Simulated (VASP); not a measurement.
# CoPd3 (Pm-3m) in VASP: single point with r2SCAN

Aim: the single point of CoPd3 with r2SCAN.

All numbers are computed with VASP 6.6.1; they aren't measurements. Logs are shortened: lines on timing, memory, paths and dates and some standing lists are left out, and cuts for length are marked.

## Step 1: The cell of the first run

Symmetry: Pm-3m, No. 221, cubic system. Conventional cell: a = 3.850 Å, b = 3.850 Å, c = 3.850 Å, α = 90.00°, β = 90.00°, γ = 90.00°. Co (site symmetry m-3m) has 12 Pd at 2.72 Å within 3.6 Å. Within 3.6 Å of Pd (site symmetry 4/mmm) lie 8 Pd at 2.72 Å and 4 Co at 2.72 Å. Pd (site symmetry 4/mmm) has 4 Co at 2.72 Å and 8 Pd at 2.72 Å within 3.6 Å.

## Step 2: Single point, r2SCAN, collinear spin, ferromagnetic start

File POSCAR:

```
CoPd3
1.0
    3.8503700000      0.0000000000      0.0000000000
    0.0000000000      3.8503700000      0.0000000000
    0.0000000000      0.0000000000      7.7007500000
Co Pd
2 6
Direct
    0.0000000000      0.0000000000      0.0000000000
    0.0000000000      0.0000000000      0.5000000000
    0.0000000000      0.5000000000      0.2500000000
    0.5000000000      0.0000000000      0.2500000000
    0.5000000000      0.5000000000      0.0000000000
    0.0000000000      0.5000000000      0.7500000000
    0.5000000000      0.0000000000      0.7500000000
    0.5000000000      0.5000000000      0.5000000000
```

File INCAR.step1:

```
SYSTEM = CoPd3
ALGO = Normal
EDIFF = 1E-4
ENCUT = 520
GGA = PE
ISMEAR = -1
ISPIN = 2
LASPH = .TRUE.
LCHARG = .FALSE.
LMAXMIX = 4
LREAL = .FALSE.
LWAVE = .TRUE.
MAGMOM = 3 3 0 0 0 0 0 0
NBANDS = 53
NELM = 150
PREC = Accurate
SIGMA = 0.05
```

File INCAR.step2:

```
SYSTEM = CoPd3
ALGO = Normal
EDIFF = 1E-6
ENCUT = 520
ISIF = 2
ISMEAR = -1
ISPIN = 2
ISTART = 1
LASPH = .TRUE.
LCHARG = .TRUE.
LELF = .TRUE.
LMAXMIX = 4
LMIXTAU = .TRUE.
LORBIT = 11
LREAL = .FALSE.
LVHAR = .TRUE.
LWAVE = .FALSE.
MAGMOM = 3 3 0 0 0 0 0 0
METAGGA = R2SCAN
NBANDS = 53
NELM = 150
PREC = Accurate
SIGMA = 0.05
```

File KPOINTS:

```
k-points
0
G
  6 6 3
  0 0 0
```

Potentials or basis: VASP PAW PBE potentials, release 64 (Co, Pd).

Started as:

```sh
> cat potpaw_PBE.64/Co/POTCAR potpaw_PBE.64/Pd/POTCAR > POTCAR
> cp INCAR.step1 INCAR
> mpirun -np 1 vasp_std > vasp.out
> cp INCAR.step2 INCAR
> mpirun -np 1 vasp_std > vasp.out
```

OUTCAR:

```text
SYSTEM = CoPd3
   EDIFF = 1E-6
   ENCUT = 520
   ISIF = 2
   ISMEAR = -1
   ISPIN = 2
   ISTART = 1
   LASPH = .TRUE.
   LORBIT = 11
   LREAL = .FALSE.
   METAGGA = R2SCAN
   NELM = 150
   PREC = Accurate

 ion  position               nearest neighbor table
   1  0.000  0.000  0.000-   5 2.72   5 2.72   5 2.72   5 2.72   7 2.72   3 2.72   4 2.72   6 2.72
                             4 2.72   3 2.72   7 2.72   6 2.72
   2  0.000  0.000  0.500-   8 2.72   8 2.72   8 2.72   8 2.72   3 2.72   3 2.72   6 2.72   4 2.72
                             4 2.72   7 2.72   6 2.72   7 2.72
   3  0.000  0.500  0.250-   4 2.72   4 2.72   4 2.72   4 2.72   8 2.72   1 2.72   2 2.72   2 2.72
                             1 2.72   5 2.72   8 2.72   5 2.72
   4  0.500  0.000  0.250-   3 2.72   3 2.72   3 2.72   3 2.72   8 2.72   2 2.72   5 2.72   8 2.72
                             1 2.72   2 2.72   1 2.72   5 2.72
   5  0.500  0.500  0.000-   1 2.72   1 2.72   1 2.72   1 2.72   7 2.72   3 2.72   4 2.72   7 2.72
                             4 2.72   3 2.72   6 2.72   6 2.72
   6  0.000  0.500  0.750-   7 2.72   7 2.72   7 2.72   7 2.72   8 2.72   1 2.72   2 2.72   2 2.72
                             5 2.72   5 2.72   8 2.72   1 2.72
   7  0.500  0.000  0.750-   6 2.72   6 2.72   6 2.72   6 2.72   8 2.72   5 2.72   2 2.72   8 2.72
                             1 2.72   2 2.72   5 2.72   1 2.72
   8  0.500  0.500  0.500-   2 2.72   2 2.72   2 2.72   2 2.72   7 2.72   3 2.72   4 2.72   7 2.72
                             4 2.72   3 2.72   6 2.72   6 2.72

  LATTYP: Found a simple tetragonal cell.
 ALAT       =     3.8503700000
 C/A-ratio  =     2.0000025972

  Lattice vectors:

 A1 = (   3.8503700000,   0.0000000000,   0.0000000000)
 A2 = (   0.0000000000,   3.8503700000,   0.0000000000)
 A3 = (   0.0000000000,   0.0000000000,   7.7007500000)

Analysis of symmetry for initial positions (statically):
=====================================================================
 Subroutine PRICEL returns following result:

  LATTYP: Found a simple cubic cell.
 ALAT       =     3.8503700000
[... 12 lines left out ...]
 Subroutine GETGRP returns: Found 16 space group operations
 (whereof 16 operations were pure point group operations)
 out of a pool of 16 trial point group operations.

The static configuration has the point symmetry D_4h.

Analysis of symmetry for dynamics (positions and initial velocities):
=====================================================================
 Subroutine PRICEL returns following result:

  LATTYP: Found a simple cubic cell.
 ALAT       =     3.8503700000
[... 12 lines left out ...]
 Subroutine GETGRP returns: Found 16 space group operations
 (whereof 16 operations were pure point group operations)
 out of a pool of 16 trial point group operations.

The dynamic configuration has the point symmetry D_4h.

Analysis of structural, dynamic, and magnetic symmetry:
=====================================================================
 Subroutine PRICEL returns following result:

  LATTYP: Found a simple cubic cell.
 ALAT       =     3.8503700000
[... 12 lines left out ...]
 Subroutine GETGRP returns: Found 16 space group operations
 (whereof 16 operations were pure point group operations)
 out of a pool of 16 trial point group operations.

The overall configuration has the point symmetry D_4h.

 Subroutine INISYM returns: Found 16 space group operations
 (whereof 16 operations are pure point group operations),
 and found     2 'primitive' translations

----------------------------------------------------------------------------------------

                                     Primitive cell

  volume of cell :      57.0832

  direct lattice vectors                    reciprocal lattice vectors
     3.850370000  0.000000000  0.000000000     0.259715300  0.000000000  0.000000000
     0.000000000  3.850370000  0.000000000     0.000000000  0.259715300  0.000000000
     0.000000000  0.000000000  3.850375000     0.000000000  0.000000000  0.259714963

  length of vectors
     3.850370000  3.850370000  3.850375000     0.259715300  0.259715300  0.259714963

  position of ions in fractional coordinates (direct lattice)
     0.000000000  0.000000000  0.000000000
     0.000000000  0.500000000  0.500000000
     0.500000000  0.000000000  0.500000000
     0.500000000  0.500000000  0.000000000
[... 60 lines left out ...]
   dimension x,y,z NGXF=    60 NGYF=   60 NGZF=  120
   ions per type =               2   6
   NGX,Y,Z   is equivalent  to a cutoff of  12.95, 12.95, 12.95 a.u.
   NGXF,Y,Z  is equivalent  to a cutoff of  25.91, 25.91, 25.91 a.u.
 SYSTEM =  CoPd3
   PREC   = accura    normal or accurate (medium, high low for compatibility)
   ISTART =      1    job   : 0-new  1-cont  2-samecut
   ICHARG =      0    charge: 1-file 2-atom 10-const
   ISPIN  =      2    spin polarized calculation?
   LNONCOLLINEAR =      F non collinear calculations
   LSORBIT =      F    spin-orbit coupling
   LASPH  =      T    aspherical Exc in radial PAW
   ENCUT  =  520.0 eV  38.22 Ry    6.18 a.u.   7.16  7.16 14.32*2*pi/ulx,y,z
   NELM   =    150;   NELMIN=  2; NELMDL=  0     # of ELM steps
   EDIFF  = 0.1E-05   stopping-criterion for ELM
   LREAL  =      F    real-space projection
   EDIFFG = 0.1E-04   stopping-criterion for IOM
   NSW    =      0    number of steps for IOM
   IBRION =     -1    ionic relax: 0-MD 1-quasi-New 2-CG
   NFREE  =      0    steps in history (QN), initial steepest desc. (CG)
   ISIF   =      2    stress and relaxation
   ISYM   =      2    0-nonsym 1-usesym 2-fastsym
   POTIM  = 0.5000    time-step for ionic-motion
   TEBEG  =    0.0;   TEEND  =   0.0 temperature during run
   PSTRESS=    0.0 pullay stress
   NELECT =      78.0000    total number of electrons
   NUPDOWN=      -1.0000    fix difference up-down
   EMIN   =  10.00;   EMAX   =-10.00  energy-range for DOS
   EFERMI =   0.00;   METHOD = LEGACY
   ISMEAR =    -1;   SIGMA  =   0.05  broadening in eV -4-tet -1-fermi 0-gaus
   EFERMI_NEDOS =   21; number of points for ismear=-14 and -15
   IALGO  =     38    algorithm
   IMIX   =      4    mixing-type and parameters
     AMIX     =   0.40;   BMIX     =  1.00
     AMIX_MAG =   1.60;   BMIX_MAG =  1.00
  volume/ion in A,a.u.               =      14.27        96.30
  Fermi-wavevector in a.u.,A,eV,Ry     =   1.441873  2.724745 28.286487  2.078998
  Thomas-Fermi vector in A             =   2.560457
   LORBIT       =     11    0 simple, 1 ext, 2 COOP (PROOUT), +10 PAW based schemes
   METAGGA = R2SCAN    functional components
   LHFCALC =     F    Hartree Fock is set to
   AEXX    =    0.0000 exact exchange contribution
   IVDW    =     0    specifies the selected vdW correction
   LEPSILON=     F    determine dielectric tensor
   LRPA    =     F    only Hartree local field effects (RPA)
 spin polarized calculation
  energy-cutoff  :      520.00
  volume of cell :      114.17
 maximum number of plane-waves:      3101
 NGX is ok and might be reduce to    30
   NGX = 15   NGY = 15   NGZ = 29

 number of electron      78.0000037 magnetization       5.6718055

 Free energy of the ion-electron system (eV)
  ---------------------------------------------------
  ext. energy  EPLUGINS =         0.00000000
  ---------------------------------------------------
  free energy    TOTEN  =      -164.19518241 eV

  energy without entropy =     -164.12893105  energy(sigma->0) =     -164.16205673

 E-fermi :   9.5478     XC(G=0): -13.9912

 val. band max:        9.5343225401   @ k =   0.3333   0.0000   0.0000
 cond. band min:       9.6006373723   @ k =   0.0000   0.0000   0.0000
 fundamental gap:      0.0663148323
 Fermi energy:         9.5478018672

 spin component 1

 k-point     1 :       0.0000    0.0000    0.0000
  band No.  band energies     occupation
      1       1.7677      1.00000
      2       3.5471      1.00000
      3       4.0004      1.00000
      4       4.0004      1.00000
      5       4.0004      1.00000
      6       4.0920      1.00000
[... 1069 lines left out ...]
     50      17.1293      0.00000
     51      17.1293      0.00000
 Fermi energy:         9.5478018672

 spin component 2

 k-point     1 :       0.0000    0.0000    0.0000
  band No.  band energies     occupation
      1       1.7227      1.00000
      2       3.6225      1.00000
      3       4.0454      1.00000
      4       4.2156      1.00000
      5       4.3614      1.00000
      6       4.3621      1.00000
[... 1069 lines left out ...]
     50      17.6131      0.00000
     51      17.6131      0.00000
 [bands above 51 left out]

------------------------ aborting loop because EDIFF is reached ----------------------------------------

  FORCE on cell =-STRESS in cart. coord.  units (eV):
  Direction    XX          YY          ZZ          XY          YZ          ZX
  --------------------------------------------------------------------------------------
  -------------------------------------------------------------------------------------
  Total        0.0605115      0.0605115      0.0598156      0.0000000     -0.0000000     -0.0000000
  in kB        0.8492016      0.8492016      0.8394355      0.0000000     -0.0000000     -0.0000000
  external PRESSURE =       0.8459462 kB  Pullay stress =       0.0000000 kB

 VOLUME and BASIS-vectors are now :
 -----------------------------------------------------------------------------
  energy-cutoff  :      520.00
  volume of cell :      114.17
      direct lattice vectors                 reciprocal lattice vectors
     3.850370000  0.000000000  0.000000000     0.259715300  0.000000000  0.000000000
     0.000000000  3.850370000  0.000000000     0.000000000  0.259715300  0.000000000
     0.000000000  0.000000000  7.700750000     0.000000000  0.000000000  0.129857481

 POSITION                                       TOTAL-FORCE (eV/Angst)
 -----------------------------------------------------------------------------------
      0.00000      0.00000      0.00000        -0.000000      0.000000     -0.000000
      0.00000      0.00000      3.85038        -0.000000      0.000000     -0.000000
      0.00000      1.92518      1.92519        -0.000000      0.000000     -0.000000
      1.92518      0.00000      1.92519        -0.000000      0.000000     -0.000000
      1.92518      1.92518      0.00000         0.000000     -0.000000     -0.000000
      0.00000      1.92518      5.77556        -0.000000      0.000000      0.000000
      1.92518      0.00000      5.77556        -0.000000      0.000000      0.000000
      1.92518      1.92518      3.85038         0.000000     -0.000000     -0.000000
 -----------------------------------------------------------------------------------
    total drift:                                0.000000      0.000000      0.000000

  FREE ENERGIE OF THE ION-ELECTRON SYSTEM (eV)
  ---------------------------------------------------
  free  energy   TOTEN  =      -164.1951824109 eV

  energy  without entropy=     -164.1289310535  energy(sigma->0) =     -164.16205673

 total charge

# of ion       s       p       d       tot
------------------------------------------
    1        0.413   0.366   7.094   7.872
    2        0.413   0.366   7.094   7.872
    3        0.537   0.489   8.524   9.550
    4        0.537   0.489   8.524   9.550
    5        0.537   0.489   8.524   9.549
    6        0.537   0.489   8.524   9.550
    7        0.537   0.489   8.524   9.550
    8        0.537   0.489   8.524   9.549
--------------------------------------------------
tot          4.046   3.663  65.332  73.042

 magnetization (x)

# of ion       s       p       d       tot
------------------------------------------
    1        0.012   0.012   2.215   2.239
    2        0.012   0.012   2.215   2.239
    3       -0.016  -0.042   0.275   0.216
    4       -0.016  -0.042   0.275   0.216
    5       -0.016  -0.042   0.275   0.216
    6       -0.016  -0.042   0.275   0.216
    7       -0.016  -0.042   0.275   0.216
    8       -0.016  -0.042   0.275   0.216
--------------------------------------------------
tot         -0.075  -0.230   6.077   5.772
```

It took 30 min on 1 thread of Intel Xeon 8259CL, shared host; peak memory 0.39 GiB.

Results:

| Property | Result |
| --- | --- |
| Free energy | -164.1952 eV |
| Pressure | 0.1 GPa |
| Net moment | 5.67 μB per cell |
| Site moments | Co +2.24; Pd +0.22 μB |
| Valence electrons inside the program's atomic spheres | Co 7.87; Pd 9.55 |

Caveat: the PAW data sets were made with another functional, which shifts forces and pressure a little.
